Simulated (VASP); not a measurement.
A run of VASP 6.6.1 is set up as follows.

The input INCAR:

```
SYSTEM = ScPt3
PREC = Accurate
ENCUT = 520
EDIFF = 1E-6
ISMEAR = 0
SIGMA = 0.1
LREAL = .FALSE.
LASPH = .TRUE.
NELM = 100
ALGO = Normal
ISIF = 2
LWAVE = .FALSE.
LCHARG = .TRUE.
GGA = PS
LELF = .TRUE.
LVHAR = .TRUE.
NBANDS = 28
```

KPOINTS

```
regular mesh
0
G
  10 10 10
  0 0 0
```

Contents of POSCAR:

```
ScPt3
1.0
    3.9051681000      0.0000000000      0.0000000000
    0.0000000000      3.9051681000      0.0000000000
    0.0000000000      0.0000000000      3.9051681000
Sc Pt
1 3
Direct
    0.0000000000      0.0000000000      0.0000000000
    0.0000000000      0.5000000000      0.5000000000
    0.5000000000      0.0000000000      0.5000000000
    0.5000000000      0.5000000000      0.0000000000
```

Potentials or basis: VASP PAW PBE potentials, release 64 (Sc_sv, Pt).

The run is started by

```bash
$ cat potpaw_PBE.64/Sc_sv/POTCAR potpaw_PBE.64/Pt/POTCAR > POTCAR
$ mpirun -np 1 vasp_std > vasp.out
```

Problem. Estimate the band gap on the k mesh.

Solution. None (metal or under the smearing width).

Problem. Estimate the pressure.

Solution. 8.9 GPa.

Caveat: the PAW data sets were made with another functional, which shifts forces and pressure a little. Spin-orbit coupling is left out, which matters for the levels of Pt.

Cost: the PBEsol single point behind this (4 atoms in its input) took 75 s of wall time on one MPI rank of AMD EPYC 7R13 (Zen 3). The host was shared with other jobs, which can slow a run.
